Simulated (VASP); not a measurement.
# Zn2SeS (P3m1) in VASP: notebook

The runs below take Zn2SeS through single point, with PBEsol.

All numbers are computed with VASP 6.6.1; they aren't measurements. Logs are shortened: lines on timing, memory, paths and dates and some standing lists are left out, and cuts for length are marked.

### Step 1. The cell of the first run

Symmetry: P3m1, No. 156, trigonal system. The conventional cell has a = 3.884 Å, b = 3.884 Å, c = 22.052 Å, α = 90.00°, β = 90.00°, γ = 120.00°. Within 3.1 Å of Zn (site symmetry 3m) lie 1 S at 2.32 Å and 3 Se at 2.41 Å. Within 3.1 Å of Zn (site symmetry 3m) lie 1 S at 2.32 Å and 3 Se at 2.41 Å. Zn (site symmetry 3m) has 1 S at 2.32 Å and 3 Se at 2.41 Å within 3.1 Å. Within 3.1 Å of Zn (site symmetry 3m) lie 3 S at 2.35 Å and 1 Se at 2.44 Å. Zn (site symmetry 3m) has 3 S at 2.35 Å and 1 Se at 2.44 Å within 3.1 Å. Zn (site symmetry 3m) has 3 S at 2.35 Å within 3.1 Å. Se (site symmetry 3m) has 4 Zn at 2.41 to 2.44 Å within 3.2 Å. Se (site symmetry 3m) has 4 Zn at 2.41 to 2.44 Å within 3.2 Å.

### Step 2. Single point, PBEsol (the distance across one plane changed)

File INCAR:

```
SYSTEM = Zn2SeS
PREC = Accurate
ENCUT = 500
EDIFF = 1E-6
ISMEAR = 0
SIGMA = 0.05
LREAL = .False.
LASPH = .True.
NELM = 120
ALGO = Normal
ISIF = 2
LWAVE = .False.
LCHARG = .False.
GGA = PS
NBANDS = 66
GGA_COMPAT = .False.
```

File KPOINTS:

```
Automatic mesh
0
Gamma
  8 8 2
  0 0 0
```

File POSCAR:

```
Zn2SeS
1.0
   -1.9419996877     -3.3636421273      0.0000000000
    1.9419996877     -3.3636421273      0.0000000000
    0.0000000000      0.0000000000     22.0517900596
Zn Se S
6 3 3
Direct
    0.0000000000      0.0000000000      0.6712616459
    0.3333333333      0.3333333333      0.0952905643
    0.6666666667      0.6666666667      0.3832761051
    1.0000000000      1.0000000000      0.2326840344
    0.3333333333      0.3333333333      0.5206695753
    0.6666666667      0.6666666667      0.8086551161
    1.0000000000      1.0000000000      0.3433369136
    0.3333333333      0.3333333333      0.6313224544
    0.6666666667      0.6666666667      0.0553513728
    1.0000000000      1.0000000000      0.7762757432
    0.3333333333      0.3333333333      0.2003046616
    0.6666666667      0.6666666667      0.4882902024
```

Potentials or basis: VASP PAW PBE potentials, release 64 (Zn, Se, S).

Started as:

```bash
cat potpaw_PBE.64/Zn/POTCAR potpaw_PBE.64/Se/POTCAR potpaw_PBE.64/S/POTCAR > POTCAR
mpirun -np 1 vasp_std > vasp.out
```

OUTCAR:

```text
SYSTEM = Zn2SeS
   PREC = Accurate
   ENCUT = 500
   EDIFF = 1E-6
   ISMEAR = 0
   LREAL = .False.
   LASPH = .True.
   NELM = 120
   ISIF = 2
   GGA = PS

 ion  position               nearest neighbor table
   1  0.000  0.000  0.671-  10 2.32   8 2.41   8 2.41   8 2.41
   2  0.333  0.333  0.095-  11 2.32   9 2.41   9 2.41   9 2.41
   3  0.667  0.667  0.383-  12 2.32   7 2.41   7 2.41   7 2.41
   4  0.000  0.000  0.233-  11 2.35  11 2.35  11 2.35   7 2.44
   5  0.333  0.333  0.521-  12 2.35  12 2.35  12 2.35   8 2.44
   6  0.667  0.667  0.809-  10 2.35  10 2.35  10 2.35
   7  0.000  0.000  0.343-   3 2.41   3 2.41   3 2.41   4 2.44
   8  0.333  0.333  0.631-   1 2.41   1 2.41   1 2.41   5 2.44
   9  0.667  0.667  0.055-   2 2.41   2 2.41   2 2.41
  10  0.000  0.000  0.776-   1 2.32   6 2.35   6 2.35   6 2.35
  11  0.333  0.333  0.200-   2 2.32   4 2.35   4 2.35   4 2.35
  12  0.667  0.667  0.488-   3 2.32   5 2.35   5 2.35   5 2.35

  LATTYP: Found a hexagonal cell.
 ALAT       =     3.8839993753
 C/A-ratio  =     5.6775987658

  Lattice vectors:

 A1 = (  -1.9419996877,   3.3636421273,   0.0000000000)
 A2 = (  -1.9419996877,  -3.3636421273,   0.0000000000)
 A3 = (   0.0000000000,   0.0000000000,  22.0517900596)

Analysis of symmetry for initial positions (statically):
=====================================================================
 Subroutine PRICEL returns:
 Original cell was already a primitive cell.

 Routine SETGRP: Setting up the symmetry group for a
 hexagonal supercell.

 Subroutine GETGRP returns: Found  6 space group operations
 (whereof  6 operations were pure point group operations)
 out of a pool of 24 trial point group operations.

The static configuration has the point symmetry C_3v.

Analysis of symmetry for dynamics (positions and initial velocities):
=====================================================================
 Subroutine PRICEL returns:
 Original cell was already a primitive cell.

 Routine SETGRP: Setting up the symmetry group for a
 hexagonal supercell.

 Subroutine GETGRP returns: Found  6 space group operations
 (whereof  6 operations were pure point group operations)
 out of a pool of 24 trial point group operations.

The dynamic configuration has the point symmetry C_3v.

 Subroutine INISYM returns: Found  6 space group operations
 (whereof  6 operations are pure point group operations),
 and found     1 'primitive' translations

----------------------------------------------------------------------------------------

                                     Primitive cell

  volume of cell :     288.0931

  direct lattice vectors                    reciprocal lattice vectors
    -1.941999688 -3.363642127  0.000000000    -0.257466571 -0.148648394  0.000000000
     1.941999688 -3.363642127  0.000000000     0.257466571 -0.148648394  0.000000000
     0.000000000  0.000000000 22.051790060     0.000000000  0.000000000  0.045347793

  length of vectors
     3.883999375  3.883999375 22.051790060     0.297296788  0.297296788  0.045347793

  position of ions in fractional coordinates (direct lattice)
     0.000000000  0.000000000  0.671261646
     0.333333333  0.333333333  0.095290564
     0.666666667  0.666666667  0.383276105
     0.000000000  0.000000000  0.232684034
     0.333333333  0.333333333  0.520669575
     0.666666667  0.666666667  0.808655116
     0.000000000  0.000000000  0.343336914
     0.333333333  0.333333333  0.631322454
     0.666666667  0.666666667  0.055351373
     0.000000000  0.000000000  0.776275743
     0.333333333  0.333333333  0.200304662
     0.666666667  0.666666667  0.488290202

  ion indices of the primitive-cell ions
   primitive index   ion index
                 1           1
                 2           2
                 3           3
                 4           4
                 5           5
                 6           6
                 7           7
                 8           8
                 9           9
                10          10
                11          11
                12          12

----------------------------------------------------------------------------------------

 KPOINTS: Automatic mesh

Automatic generation of k-mesh.
 Grid dimensions read from file:
 generate k-points for:    8    8    2

 Generating k-lattice:

  Cartesian coordinates                     Fractional coordinates (reciprocal lattice)
    -0.032183321 -0.018581049  0.000000000     0.125000000 -0.000000000  0.000000000
     0.032183321 -0.018581049  0.000000000    -0.000000000  0.125000000  0.000000000
     0.000000000  0.000000000  0.022673896     0.000000000  0.000000000  0.500000000

  Length of vectors
     0.037162098  0.037162098  0.022673896

  Shift w.r.t. Gamma in fractional coordinates (k-lattice)
     0.000000000  0.000000000  0.000000000

 Subroutine IBZKPT returns following result:
 ===========================================

 Found     20 irreducible k-points:

 Following reciprocal coordinates:
            Coordinates               Weight
  0.000000  0.000000  0.000000      1.000000
  0.125000 -0.000000  0.000000      6.000000
  0.250000 -0.000000  0.000000      6.000000
  0.375000 -0.000000  0.000000      6.000000
  0.500000 -0.000000  0.000000      3.000000
  0.250000  0.125000  0.000000      6.000000
[... 12 lines left out ...]
  0.500000  0.250000  0.500000      6.000000
 -0.375000  0.250000  0.500000      6.000000
   k-points           NKPTS =     20   k-points in BZ     NKDIM =     20   number of bands    NBANDS=     66
   number of dos      NEDOS =    301   number of ions     NIONS =     12
   total plane-waves  NPLWV = 127008
   dimension x,y,z NGX =    28 NGY =   28 NGZ =  162
   dimension x,y,z NGXF=    56 NGYF=   56 NGZF=  324
   ions per type =               6   3   3
   NGX,Y,Z   is equivalent  to a cutoff of  11.98, 11.98, 12.21 a.u.
   NGXF,Y,Z  is equivalent  to a cutoff of  23.97, 23.97, 24.43 a.u.
 SYSTEM =  Zn2SeS
   PREC   = accura    normal or accurate (medium, high low for compatibility)
   ISTART =      0    job   : 0-new  1-cont  2-samecut
   ICHARG =      2    charge: 1-file 2-atom 10-const
   ISPIN  =      1    spin polarized calculation?
   LNONCOLLINEAR =      F non collinear calculations
   LSORBIT =      F    spin-orbit coupling
   LASPH  =      T    aspherical Exc in radial PAW
   ENCUT  =  500.0 eV  36.75 Ry    6.06 a.u.   7.08  7.08 40.21*2*pi/ulx,y,z
   NELM   =    120;   NELMIN=  2; NELMDL= -5     # of ELM steps
   EDIFF  = 0.1E-05   stopping-criterion for ELM
   LREAL  =      F    real-space projection
   EDIFFG = 0.1E-04   stopping-criterion for IOM
   NSW    =      0    number of steps for IOM
   IBRION =     -1    ionic relax: 0-MD 1-quasi-New 2-CG
   NFREE  =      0    steps in history (QN), initial steepest desc. (CG)
   ISIF   =      2    stress and relaxation
   ISYM   =      2    0-nonsym 1-usesym 2-fastsym
   POTIM  = 0.5000    time-step for ionic-motion
   TEBEG  =    0.0;   TEEND  =   0.0 temperature during run
   PSTRESS=    0.0 pullay stress
   NELECT =     108.0000    total number of electrons
   NUPDOWN=      -1.0000    fix difference up-down
   EMIN   =  10.00;   EMAX   =-10.00  energy-range for DOS
   EFERMI =   0.00;   METHOD = LEGACY
   ISMEAR =     0;   SIGMA  =   0.05  broadening in eV -4-tet -1-fermi 0-gaus
   EFERMI_NEDOS =   21; number of points for ismear=-14 and -15
   IALGO  =     38    algorithm
   IMIX   =      4    mixing-type and parameters
     AMIX     =   0.40;   BMIX     =  1.00
     AMIX_MAG =   1.60;   BMIX_MAG =  1.00
  volume/ion in A,a.u.               =      24.01       162.01
  Fermi-wavevector in a.u.,A,eV,Ry     =   1.180425  2.230680 18.958409  1.393404
  Thomas-Fermi vector in A             =   2.316718
   LORBIT       =      0    0 simple, 1 ext, 2 COOP (PROOUT), +10 PAW based schemes
   GGA     = PS    functional components
   LHFCALC =     F    Hartree Fock is set to
   AEXX    =    0.0000 exact exchange contribution
   IVDW    =     0    specifies the selected vdW correction
   LEPSILON=     F    determine dielectric tensor
   LRPA    =     F    only Hartree local field effects (RPA)
 non-spin polarized calculation
 Gauss-broadening in eV      SIGMA  =   0.05
  energy-cutoff  :      500.00
  volume of cell :      288.09
 maximum number of plane-waves:      7353
   NGX = 15   NGY = 15   NGZ = 81

 number of electron     107.9999988 magnetization

 Free energy of the ion-electron system (eV)
  ---------------------------------------------------
  ext. energy  EPLUGINS =         0.00000000
  ---------------------------------------------------
  free energy    TOTEN  =       -41.08735431 eV

  energy without entropy =      -41.08521495  energy(sigma->0) =      -41.08628463

 E-fermi :   1.8889     XC(G=0):  -8.8595

 val. band max:        1.7726321453   @ k =   0.2500  -0.0000   0.5000
 cond. band min:       1.9271073691   @ k =   0.2500  -0.0000   0.5000
 fundamental gap:      0.1544752239
 Fermi energy:         1.8888623632

 k-point     1 :       0.0000    0.0000    0.0000
  band No.  band energies     occupation
      1     -13.5460      2.00000
      2     -12.8598      2.00000
      3     -12.2393      2.00000
      4     -11.6062      2.00000
      5     -11.0126      2.00000
      6     -10.2359      2.00000
[... 58 lines left out ...]
     65       6.5470      0.00000
     66       6.5470      0.00000

 k-point     2 :       0.1250   -0.0000    0.0000
  band No.  band energies     occupation
      1     -13.4602      2.00000
      2     -12.7747      2.00000
      3     -12.1587      2.00000
      4     -11.5212      2.00000
      5     -10.9331      2.00000
      6     -10.1541      2.00000
[... 1231 lines left out ...]
     65       6.8889      0.00000
     66       7.1539      0.00000

 k-point    20 :      -0.3750    0.2500    0.5000
  band No.  band energies     occupation
      1     -12.8165      2.00000
      2     -12.1247      2.00000
      3     -11.5755      2.00000
      4     -10.8661      2.00000
      5     -10.3610      2.00000
      6      -9.5410      2.00000
[... 58 lines left out ...]
     65       7.2186      0.00000
     66       7.4668      0.00000

------------------------ aborting loop because EDIFF is reached ----------------------------------------

  FORCE on cell =-STRESS in cart. coord.  units (eV):
  Direction    XX          YY          ZZ          XY          YZ          ZX
  --------------------------------------------------------------------------------------
  -------------------------------------------------------------------------------------
  Total       -0.9823484     -0.9823484      1.8615669      0.0000000     -0.0000000      0.0000000
  in kB       -5.4631526     -5.4631526     10.3527669      0.0000000     -0.0000000      0.0000000
  external PRESSURE =      -0.1911794 kB  Pullay stress =       0.0000000 kB

 VOLUME and BASIS-vectors are now :
 -----------------------------------------------------------------------------
  energy-cutoff  :      500.00
  volume of cell :      288.09
      direct lattice vectors                 reciprocal lattice vectors
    -1.941999688 -3.363642127  0.000000000    -0.257466571 -0.148648394  0.000000000
     1.941999688 -3.363642127  0.000000000     0.257466571 -0.148648394  0.000000000
     0.000000000  0.000000000 22.051790060     0.000000000  0.000000000  0.045347793

 POSITION                                       TOTAL-FORCE (eV/Angst)
 -----------------------------------------------------------------------------------
      0.00000      0.00000     14.80252         0.000000     -0.000000     -0.399047
      0.00000     -2.24243      2.10133         0.000000      0.000000     -0.091518
      0.00000     -4.48486      8.45192         0.000000     -0.000000     -0.350244
      0.00000      0.00000      5.13110        -0.000000     -0.000000     -0.405468
      0.00000     -2.24243     11.48170        -0.000000     -0.000000     -0.423983
      0.00000     -4.48486     17.83229        -0.000000     -0.000000     -0.549040
      0.00000      0.00000      7.57119         0.000000      0.000000      0.350310
      0.00000     -2.24243     13.92179         0.000000     -0.000000      0.328533
      0.00000     -4.48486      1.22060        -0.000000      0.000000     -0.359251
      0.00000      0.00000     17.11827         0.000000     -0.000000      1.003210
      0.00000     -2.24243      4.41708         0.000000     -0.000000      0.487709
      0.00000     -4.48486     10.76767         0.000000     -0.000000      0.408789
 -----------------------------------------------------------------------------------
    total drift:                                0.000000     -0.000006     -0.000930

  FREE ENERGIE OF THE ION-ELECTRON SYSTEM (eV)
  ---------------------------------------------------
  free  energy   TOTEN  =       -41.0873543090 eV

  energy  without entropy=      -41.0852149507  energy(sigma->0) =      -41.08628463
```

Run time: 11 min. Hardware: 1 thread of Oxide Virtual Turin-like, shared host; peak memory 0.47 GiB.

What came out:

| Quantity | Value |
| --- | --- |
| Free energy | -41.0874 eV |
| Pressure | 0.0 GPa |
| Largest force | 1.003 eV/Å |
| Band gap on the k mesh | zero (bands 54 and 55 overlap by 0.51 eV) |

Forces on the atoms (eV/Å):
```
Zn   0.000  0.000 -0.399
Zn   0.000  0.000 -0.092
Zn   0.000  0.000 -0.350
Zn   0.000  0.000 -0.405
Zn   0.000  0.000 -0.424
Zn   0.000  0.000 -0.549
Se   0.000  0.000  0.350
Se   0.000  0.000  0.329
Se   0.000  0.000 -0.359
S    0.000  0.000  1.003
S    0.000  0.000  0.488
S    0.000  0.000  0.409
```

Caveat: the cell differs from its parent crystal (the distance across one plane changed); semilocal functionals underestimate gaps, and a narrow one can read as zero; the PAW data sets were made with another functional, which shifts forces and pressure a little.

### Step 3. Single point, PBEsol (the distance across one plane changed)

File INCAR:

```
SYSTEM = Zn2SeS
PREC     = Accurate       ! precision mode
ENCUT    = 500            ! plane-wave cutoff, eV
EDIFF    = 1E-6           ! SCF threshold, eV
ISMEAR   = 0              ! smearing method
SIGMA    = 0.05           ! smearing width, eV
LREAL    = .False.        ! projectors in reciprocal space
LASPH    = .True.         ! aspherical terms in the spheres
NELM     = 120            ! most SCF steps
ALGO     = Normal         ! electronic algorithm
ISIF     = 2              ! what is computed and relaxed
LWAVE    = .False.        ! write WAVECAR
LCHARG   = .False.        ! write CHGCAR
GGA      = PS             ! functional
NBANDS   = 66             ! bands
GGA_COMPAT= .False.
```

KPOINTS is that of step 2.

File POSCAR:

```
Zn2SeS
1.0
   -1.9419996877     -3.3636421273      0.0000000000
    1.9419996877     -3.3636421273      0.0000000000
    0.0000000000      0.0000000000     23.5517900596
Zn Se S
6 3 3
Direct
    0.0000000000      0.0000000000      0.6285093767
    0.3333333333      0.3333333333      0.0892215629
    0.6666666667      0.6666666667      0.3588654698
    1.0000000000      1.0000000000      0.2178645217
    0.3333333333      0.3333333333      0.4875084287
    0.6666666667      0.6666666667      0.7571523356
    1.0000000000      1.0000000000      0.3214699825
    0.3333333333      0.3333333333      0.5911138894
    0.6666666667      0.6666666667      0.0518260756
    1.0000000000      1.0000000000      0.7268351864
    0.3333333333      0.3333333333      0.1875473726
    0.6666666667      0.6666666667      0.4571912795
```

Potentials or basis: VASP PAW PBE potentials, release 64 (Zn, Se, S).

Started as:

```bash
cat potpaw_PBE.64/Zn/POTCAR potpaw_PBE.64/Se/POTCAR potpaw_PBE.64/S/POTCAR > POTCAR
mpirun -np 1 vasp_std > vasp.out
```

Wall time 24 min (1 thread of Oxide Virtual Turin-like, shared host); peak memory 0.51 GiB.

Results (log left out):

| Quantity | Value |
| --- | --- |
| Free energy | -40.9846 eV |
| Pressure | 0.1 GPa |
| Largest force | 0.935 eV/Å |
| Band gap on the k mesh | zero (bands 54 and 55 overlap by 0.61 eV) |

Forces in eV/Å, atoms in the order of the input:
```
Zn   0.000  0.000 -0.398
Zn   0.000  0.000 -0.023
Zn   0.000  0.000 -0.353
Zn   0.000  0.000 -0.410
Zn   0.000  0.000 -0.423
Zn   0.000  0.000 -0.569
Se   0.000  0.000  0.353
Se   0.000  0.000  0.323
Se   0.000  0.000 -0.354
S    0.000  0.000  0.935
S    0.000  0.000  0.509
S    0.000  0.000  0.410
```

Stress tensor (GPa, compression positive):
```
-0.57  0.00  0.00
 0.00 -0.57  0.00
 0.00  0.00  1.30
```

Levels at points of the mesh, in eV from the Fermi level:
```csv
k point,band 51,band 52,band 53,band 54,band 55,band 56,band 57,band 58
"(0.00, 0.00, 0.00)",-0.39,-0.39,-0.23,0.63,0.63,1.00,1.42,1.77
"(0.50, 0.00, 0.00)",-1.85,-1.50,-0.57,-0.32,0.06,1.22,1.94,2.28
"(0.00, 0.00, 0.50)",-0.39,-0.39,-0.21,0.63,0.63,1.01,1.39,1.76
"(0.50, 0.00, 0.50)",-1.85,-1.50,-0.57,-0.33,0.07,1.22,1.94,2.28
```

Caveat: the cell differs from its parent crystal (the distance across one plane changed); the PAW data sets were made with another functional, which shifts forces and pressure a little.

The gap in the log of VASP goes by the Fermi energy; the results here count the filled bands.